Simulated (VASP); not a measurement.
# BIr (P-6m2) in VASP: notebook

The runs below take BIr through single point, with PBEsol.

All numbers are computed with VASP 6.6.1; they aren't measurements. Logs are shortened: lines on timing, memory, paths and dates and some standing lists are left out, and cuts for length are marked.

## (1) The cell of the first run

The structure is hexagonal, space group P-6m2 (No. 187). Conventional cell: a = 2.991 Å, b = 2.991 Å, c = 2.657 Å, α = 90.00°, β = 90.00°, γ = 120.00°. B (site symmetry -6m2) has 6 Ir at 2.18 Å and 2 B at 2.66 Å within 2.9 Å. Within 2.9 Å of Ir (site symmetry -6m2) lie 6 B at 2.18 Å and 2 Ir at 2.66 Å.

## (2) Single point, PBEsol

Input file INCAR:

```
PREC     = Accurate       # precision mode
ENCUT    = 520            # plane-wave cutoff, eV
EDIFF    = 1E-6           # SCF threshold, eV
ISMEAR   = 0              # smearing method
SIGMA    = 0.15           # smearing width, eV
LREAL    = F              # projectors in reciprocal space
LASPH    = T              # aspherical terms in the spheres
NELM     = 60             # most SCF steps
ALGO     = Normal         # electronic algorithm
ISIF     = 2              # what is computed and relaxed
LWAVE    = F              # write WAVECAR
LCHARG   = F              # write CHGCAR
GGA      = PS             # functional
NBANDS   = 13             # bands
```

Input file KPOINTS:

```
regular mesh
0
Gamma
  9 9 9
```

Input file POSCAR:

```
BIr
1.0
    2.9905290203      0.0000000000      0.0000000000
   -1.4953136625      2.5898388297      0.0000000000
    0.0000000000      0.0000000000      2.6571775884
B Ir
1 1
Direct
    0.3333333333      0.6666666667      0.5000000000
    0.0000000000      0.0000000000      0.0000000000
```

Potentials or basis: VASP PAW PBE potentials, release 64 (B, Ir).

Command:

```bash
$ cat potpaw_PBE.64/B/POTCAR potpaw_PBE.64/Ir/POTCAR > POTCAR
$ mpirun -np 1 vasp_std > vasp.out
```

OUTCAR:

```text
PREC = Accurate
   ENCUT = 520
   EDIFF = 1E-6
   ISMEAR = 0
   LREAL = F
   LASPH = T
   NELM = 60
   ISIF = 2
   GGA = PS

 ion  position               nearest neighbor table
   1  0.333  0.667  0.500-   2 2.18   2 2.18   2 2.18   2 2.18   2 2.18   2 2.18
   2  0.000  0.000  0.000-   1 2.18   1 2.18   1 2.18   1 2.18   1 2.18   1 2.18

  LATTYP: Found a base centered orthorhombic cell.
 ALAT       =     2.9904738972
 B/A-ratio  =     1.7320910711
 C/A-ratio  =     0.8885473272

  Lattice vectors:

 A1 = (   2.9905290203,   0.0000000000,   0.0000000000)
 A2 = (  -1.4953136625,   2.5898388297,   0.0000000000)
 A3 = (   0.0000000000,   0.0000000000,   2.6571775884)

Analysis of symmetry for initial positions (statically):
=====================================================================
 Subroutine PRICEL returns:
 Original cell was already a primitive cell.

 Routine SETGRP: Setting up the symmetry group for a
 base centered orthorhombic supercell.

 Subroutine GETGRP returns: Found  4 space group operations
 (whereof  4 operations were pure point group operations)
 out of a pool of  8 trial point group operations.

The static configuration has the point symmetry C_2v.

Analysis of symmetry for dynamics (positions and initial velocities):
=====================================================================
 Subroutine PRICEL returns:
 Original cell was already a primitive cell.

 Routine SETGRP: Setting up the symmetry group for a
 base centered orthorhombic supercell.

 Subroutine GETGRP returns: Found  4 space group operations
 (whereof  4 operations were pure point group operations)
 out of a pool of  8 trial point group operations.

The dynamic configuration has the point symmetry C_2v.

 Subroutine INISYM returns: Found  4 space group operations
 (whereof  4 operations are pure point group operations),
 and found     1 'primitive' translations

----------------------------------------------------------------------------------------

                                     Primitive cell

  volume of cell :      20.5798

  direct lattice vectors                    reciprocal lattice vectors
     2.990529020  0.000000000  0.000000000     0.334388997  0.193068553  0.000000000
    -1.495313663  2.589838830  0.000000000     0.000000000  0.386124414  0.000000000
     0.000000000  0.000000000  2.657177588     0.000000000  0.000000000  0.376339167

  length of vectors
     2.990529020  2.990523050  2.657177588     0.386123643  0.386124414  0.376339167

  position of ions in fractional coordinates (direct lattice)
     0.333333333  0.666666667  0.500000000
     0.000000000  0.000000000  0.000000000

  ion indices of the primitive-cell ions
   primitive index   ion index
                 1           1
                 2           2

----------------------------------------------------------------------------------------

 KPOINTS: regular mesh

Automatic generation of k-mesh.
 Grid dimensions read from file:
 generate k-points for:    9    9    9

 Generating k-lattice:

  Cartesian coordinates                     Fractional coordinates (reciprocal lattice)
     0.037154333  0.021452061  0.000000000     0.111111111  0.000000000  0.000000000
     0.000000000  0.042902713  0.000000000     0.000000000  0.111111111  0.000000000
     0.000000000  0.000000000  0.041815463     0.000000000  0.000000000  0.111111111

  Length of vectors
     0.042902627  0.042902713  0.041815463

  Shift w.r.t. Gamma in fractional coordinates (k-lattice)
     0.000000000  0.000000000  0.000000000

 Subroutine IBZKPT returns following result:
 ===========================================

 Found    125 irreducible k-points:

 Following reciprocal coordinates:
            Coordinates               Weight
  0.000000  0.000000  0.000000      1.000000
  0.111111  0.000000  0.000000      4.000000
  0.222222  0.000000  0.000000      4.000000
  0.333333  0.000000  0.000000      4.000000
  0.444444  0.000000  0.000000      4.000000
  0.111111  0.111111  0.000000      2.000000
[... 16 lines left out ...]
 -0.333333  0.333333  0.000000      2.000000
  0.444444  0.444444  0.000000      2.000000
 [... further k-points ...]
   k-points           NKPTS =    125   k-points in BZ     NKDIM =    125   number of bands    NBANDS=     13
   number of dos      NEDOS =    301   number of ions     NIONS =      2
   total plane-waves  NPLWV =  11520
   dimension x,y,z NGX =    24 NGY =   24 NGZ =   20
   dimension x,y,z NGXF=    48 NGYF=   48 NGZF=   40
   ions per type =               1   1
   NGX,Y,Z   is equivalent  to a cutoff of  13.34, 13.34, 12.51 a.u.
   NGXF,Y,Z  is equivalent  to a cutoff of  26.68, 26.68, 25.03 a.u.
 SYSTEM =  unknown system
   PREC   = accura    normal or accurate (medium, high low for compatibility)
   ISTART =      0    job   : 0-new  1-cont  2-samecut
   ICHARG =      2    charge: 1-file 2-atom 10-const
   ISPIN  =      1    spin polarized calculation?
   LNONCOLLINEAR =      F non collinear calculations
   LSORBIT =      F    spin-orbit coupling
   LASPH  =      T    aspherical Exc in radial PAW
   ENCUT  =  520.0 eV  38.22 Ry    6.18 a.u.   5.56  5.56  4.94*2*pi/ulx,y,z
   NELM   =     60;   NELMIN=  2; NELMDL= -5     # of ELM steps
   EDIFF  = 0.1E-05   stopping-criterion for ELM
   LREAL  =      F    real-space projection
   EDIFFG = 0.1E-04   stopping-criterion for IOM
   NSW    =      0    number of steps for IOM
   IBRION =     -1    ionic relax: 0-MD 1-quasi-New 2-CG
   NFREE  =      0    steps in history (QN), initial steepest desc. (CG)
   ISIF   =      2    stress and relaxation
   ISYM   =      2    0-nonsym 1-usesym 2-fastsym
   POTIM  = 0.5000    time-step for ionic-motion
   TEBEG  =    0.0;   TEEND  =   0.0 temperature during run
   PSTRESS=    0.0 pullay stress
   NELECT =      12.0000    total number of electrons
   NUPDOWN=      -1.0000    fix difference up-down
   EMIN   =  10.00;   EMAX   =-10.00  energy-range for DOS
   EFERMI =   0.00;   METHOD = LEGACY
   ISMEAR =     0;   SIGMA  =   0.15  broadening in eV -4-tet -1-fermi 0-gaus
   EFERMI_NEDOS =   21; number of points for ismear=-14 and -15
   IALGO  =     38    algorithm
   IMIX   =      4    mixing-type and parameters
     AMIX     =   0.40;   BMIX     =  1.00
     AMIX_MAG =   1.60;   BMIX_MAG =  1.00
  volume/ion in A,a.u.               =      10.29        69.44
  Fermi-wavevector in a.u.,A,eV,Ry     =   1.367691  2.584562 25.450785  1.870580
  Thomas-Fermi vector in A             =   2.493722
   LORBIT       =      0    0 simple, 1 ext, 2 COOP (PROOUT), +10 PAW based schemes
   GGA     = PS    functional components
   LHFCALC =     F    Hartree Fock is set to
   AEXX    =    0.0000 exact exchange contribution
   IVDW    =     0    specifies the selected vdW correction
   LEPSILON=     F    determine dielectric tensor
   LRPA    =     F    only Hartree local field effects (RPA)
 non-spin polarized calculation
 Gauss-broadening in eV      SIGMA  =   0.15
  energy-cutoff  :      520.00
  volume of cell :       20.58
 maximum number of plane-waves:       576
 NGX is ok and might be reduce to    24
   NGX = 11   NGY = 11   NGZ =  9

 number of electron      12.0000002 magnetization

 Free energy of the ion-electron system (eV)
  ---------------------------------------------------
  ext. energy  EPLUGINS =         0.00000000
  ---------------------------------------------------
  free energy    TOTEN  =       -17.26319964 eV

  energy without entropy =      -17.25638529  energy(sigma->0) =      -17.25979246

 E-fermi :   9.8966     XC(G=0): -13.5247

 val. band max:        9.8624838032   @ k =   0.3333   0.2222   0.3333
 cond. band min:       9.9816807933   @ k =   0.4444   0.4444   0.3333
 fundamental gap:      0.1191969901
 Fermi energy:         9.8966097889

 k-point     1 :       0.0000    0.0000    0.0000
  band No.  band energies     occupation
      1      -3.9330      2.00000
      2       2.9677      2.00000
      3       4.4399      2.00000
      4       4.4402      2.00000
      5       8.7650      2.00000
      6       8.7651      2.00000
      7      12.5930      0.00000
      8      15.7889      0.00000
      9      15.7891      0.00000
     10      18.2125      0.00000
     11      24.1759      0.00000
     12      24.1763      0.00000
     13      24.8500      0.00000

 k-point     2 :       0.1111    0.0000    0.0000
  band No.  band energies     occupation
      1      -3.6323      2.00000
      2       3.0046      2.00000
      3       4.2223      2.00000
      4       4.7189      2.00000
      5       8.1450      2.00000
      6       8.7123      2.00000
      7      13.4324      0.00000
      8      14.9876      0.00000
      9      15.2300      0.00000
     10      18.9240      0.00000
     11      23.1933      0.00000
     12      24.9994      0.00000
     13      26.3443      0.00000

 k-point     3 :       0.2222    0.0000    0.0000
  band No.  band energies     occupation
      1      -2.7960      2.00000
      2       2.8630      2.00000
      3       3.9826      2.00000
      4       5.5174      2.00000
      5       7.1083      2.00000
      6       8.5814      2.00000
      7      13.1987      0.00000
      8      13.9542      0.00000
      9      15.0214      0.00000
     10      20.5255      0.00000
     11      23.0424      0.00000
     12      26.4041      0.00000
     13      26.9750      0.00000
[... 305 lines left out ...]
 k-point    23 :      -0.3333    0.3333    0.0000
  band No.  band energies     occupation
      1      -1.6483      2.00000
      2       2.3818      2.00000
      3       4.0641      2.00000
      4       6.2882      2.00000
      5       6.7047      2.00000
      6       8.4369      2.00000
      7      11.4345      0.00000
      8      12.4576      0.00000
      9      16.4338      0.00000
     10      21.4506      0.00000
     11      23.8734      0.00000
     12      25.1694      0.00000
     13      28.8085      0.00000

 k-point    24 :       0.4444    0.4444    0.0000
  band No.  band energies     occupation
      1      -0.2962      2.00000
      2       1.8826      2.00000
      3       4.0459      2.00000
      4       5.8527      2.00000
      5       8.1268      2.00000
      6       8.2227      2.00000
      7       9.6568      1.97621
      8      11.0638      0.00000
      9      17.5931      0.00000
     10      22.0539      0.00000
     11      23.0047      0.00000
     12      26.4698      0.00000
     13      29.2743      0.00000

 [... further k-points ...]
[... 5 lines left out ...]
  --------------------------------------------------------------------------------------
  -------------------------------------------------------------------------------------
  Total        1.5311716      1.5312921      2.3156344      0.0001115      0.0000000      0.0000000
  in kB      119.2046236    119.2140104    180.2765478      0.0086785      0.0000000      0.0000000
  external PRESSURE =     139.5650606 kB  Pullay stress =       0.0000000 kB

 VOLUME and BASIS-vectors are now :
 -----------------------------------------------------------------------------
  energy-cutoff  :      520.00
  volume of cell :       20.58
      direct lattice vectors                 reciprocal lattice vectors
     2.990529020  0.000000000  0.000000000     0.334388997  0.193068553  0.000000000
    -1.495313663  2.589838830  0.000000000     0.000000000  0.386124414  0.000000000
     0.000000000  0.000000000  2.657177588     0.000000000  0.000000000  0.376339167

 POSITION                                       TOTAL-FORCE (eV/Angst)
 -----------------------------------------------------------------------------------
     -0.00003      1.72656      1.32859        -0.000150      0.000087      0.000000
      0.00000      0.00000      0.00000         0.000150     -0.000087      0.000000
 -----------------------------------------------------------------------------------
    total drift:                                0.000005      0.000012      0.000000

  FREE ENERGIE OF THE ION-ELECTRON SYSTEM (eV)
  ---------------------------------------------------
  free  energy   TOTEN  =       -17.2631996364 eV

  energy  without entropy=      -17.2563852920  energy(sigma->0) =      -17.25979246
```

It took 12 s on 1 thread of Intel Xeon Platinum 8488C (Sapphire Rapids), shared host; peak memory 0.16 GiB.

Results:

```yaml
Free_energy: -17.2632 eV
Pressure: 14.0 GPa
Band_gap_on_the_k_mesh: zero (band 6 reaches 10.18 eV, above the bottom of band 7 at 8.74 eV)
```

Caveat: the PAW data sets were made with another functional, which shifts forces and pressure a little; spin-orbit coupling is left out, which moves the levels of the heavy elements.

## (3) Single point, PBEsol

This run uses another cell than the first one, of 10.61 Å³/atom, 1.032 times its volume.

Input file INCAR:

```
ALGO = Normal ; EDIFF = 1E-6
ENCUT = 520 ; GGA = PS
ISIF = 2 ; ISMEAR = 0
LASPH = True ; LCHARG = True
LELF = True ; LREAL = False
LVHAR = True ; LWAVE = False
NBANDS = 13 ; NELM = 80
PREC = Accurate ; SIGMA = 0.15
```

Input file KPOINTS:

```
k-points
0
Gamma
  9 9 9
```

Input file POSCAR:

```
BIr
1.0
    3.0216826063      0.0000000000      0.0000000000
   -1.5108909676      2.6168182592      0.0000000000
    0.0000000000      0.0000000000      2.6848585138
B Ir
1 1
Direct
    0.3333333333      0.6666666667      0.5000000000
    0.0000000000      0.0000000000      0.0000000000
```

Potentials or basis: VASP PAW PBE potentials, release 64 (B, Ir).

Command:

```bash
$ cat potpaw_PBE.64/B/POTCAR potpaw_PBE.64/Ir/POTCAR > POTCAR
$ mpirun -np 1 vasp_std > vasp.out
```

It took 14 s on 1 thread of Intel Xeon Platinum 8488C (Sapphire Rapids), shared host; peak memory 0.16 GiB.

The run converged. Its results:

```yaml
Free_energy: -17.2958 eV
Pressure: 2.3 GPa
Band_gap_on_the_k_mesh: zero (band 6 reaches 9.66 eV, above the bottom of band 7 at 8.31 eV)
```

Stress tensor (GPa, compression positive):
```
1.51 0.00 0.00
0.00 1.51 0.00
0.00 0.00 3.97
```

Levels at points of the mesh, in eV from the Fermi level:
```
           k point  band 4  band 5  band 6  band 7  band 8  band 9
(0.00, 0.00, 0.00)   -5.21   -1.09   -1.09    2.72    5.79    5.79
```

Caveat: the PAW data sets were made with another functional, which shifts forces and pressure a little; spin-orbit coupling is left out, which moves the levels of the heavy elements.

## (4) Single point, PBEsol

This run uses another cell than the first one, of 10.94 Å³/atom, 1.063 times its volume.

Input file INCAR:

```
PREC     = Accurate       # precision mode
ENCUT    = 520            # plane-wave cutoff, eV
EDIFF    = 1E-6           # SCF threshold, eV
ISMEAR   = 0              # smearing method
SIGMA    = 0.15           # smearing width, eV
LREAL    = F              # projectors in reciprocal space
LASPH    = T              # aspherical terms in the spheres
NELM     = 80             # most SCF steps
ALGO     = Normal         # electronic algorithm
ISIF     = 2              # what is computed and relaxed
LWAVE    = F              # write WAVECAR
LCHARG   = F              # write CHGCAR
GGA      = PS             # functional
NBANDS   = 13             # bands
```

Input file KPOINTS:

```
Automatic mesh
0
Gamma
  9 9 9
```

Input file POSCAR:

```
BIr
1.0
    3.0522067188      0.0000000000      0.0000000000
   -1.5261535255      2.6432525560      0.0000000000
    0.0000000000      0.0000000000      2.7119801324
B Ir
1 1
Direct
    0.3333333333      0.6666666667      0.5000000000
    0.0000000000      0.0000000000      0.0000000000
```

Potentials or basis: VASP PAW PBE potentials, release 64 (B, Ir).

Command:

```bash
$ cat potpaw_PBE.64/B/POTCAR potpaw_PBE.64/Ir/POTCAR > POTCAR
$ mpirun -np 1 vasp_std > vasp.out
```

OUTCAR:

```text
PREC = Accurate
   ENCUT = 520
   EDIFF = 1E-6
   ISMEAR = 0
   LREAL = F
   LASPH = T
   NELM = 80
   ISIF = 2
   GGA = PS

 ion  position               nearest neighbor table
   1  0.333  0.667  0.500-   2 2.22   2 2.22   2 2.22   2 2.22   2 2.22   2 2.22
   2  0.000  0.000  0.000-   1 2.22   1 2.22   1 2.22   1 2.22   1 2.22   1 2.22

  LATTYP: Found a base centered orthorhombic cell.
 ALAT       =     3.0521504589
 B/A-ratio  =     1.7320910711
 C/A-ratio  =     0.8885473272

  Lattice vectors:

[... 562 lines left out ...]
      8      10.0834      0.00000
      9      16.3343      0.00000
     10      20.7866      0.00000
     11      21.4835      0.00000
     12      24.9908      0.00000
     13      27.6664      0.00000

 [... further k-points ...]
[... 5 lines left out ...]
  --------------------------------------------------------------------------------------
  -------------------------------------------------------------------------------------
  Total       -0.9948297     -0.9947260     -1.0852036      0.0000852      0.0000000      0.0000000
  in kB      -72.8484331    -72.8408425    -79.4662455      0.0062376      0.0000000      0.0000000
  external PRESSURE =     -75.0518404 kB  Pullay stress =       0.0000000 kB

 VOLUME and BASIS-vectors are now :
 -----------------------------------------------------------------------------
  energy-cutoff  :      520.00
  volume of cell :       21.88
      direct lattice vectors                 reciprocal lattice vectors
     3.052206719  0.000000000  0.000000000     0.327631806  0.189167106  0.000000000
    -1.526153526  2.643252556  0.000000000     0.000000000  0.378321775  0.000000000
     0.000000000  0.000000000  2.711980132     0.000000000  0.000000000  0.368734265

 POSITION                                       TOTAL-FORCE (eV/Angst)
 -----------------------------------------------------------------------------------
     -0.00003      1.76217      1.35599        -0.000105      0.000061      0.000000
      0.00000      0.00000      0.00000         0.000105     -0.000061      0.000000
 -----------------------------------------------------------------------------------
    total drift:                                0.000014      0.000005     -0.000000

  FREE ENERGIE OF THE ION-ELECTRON SYSTEM (eV)
  ---------------------------------------------------
  free  energy   TOTEN  =       -17.2850343686 eV

  energy  without entropy=      -17.2775328152  energy(sigma->0) =      -17.28128359
```

Wall time 18 s (1 thread of Intel Xeon Platinum 8488C (Sapphire Rapids), shared host); peak memory 0.16 GiB.

What came out:

```
Free energy            : -17.2850 eV
Pressure               : -7.5 GPa
Band gap on the k mesh : zero (band 6 reaches 9.17 eV, above the bottom of band 7 at 7.91 eV)
```

Stress tensor (GPa, compression positive):
```
-7.28  0.00  0.00
 0.00 -7.28  0.00
 0.00  0.00 -7.95
```

Caveat: the PAW data sets were made with another functional, which shifts forces and pressure a little; spin-orbit coupling is left out, which moves the levels of the heavy elements.

(Continued in part 2 of 2.)
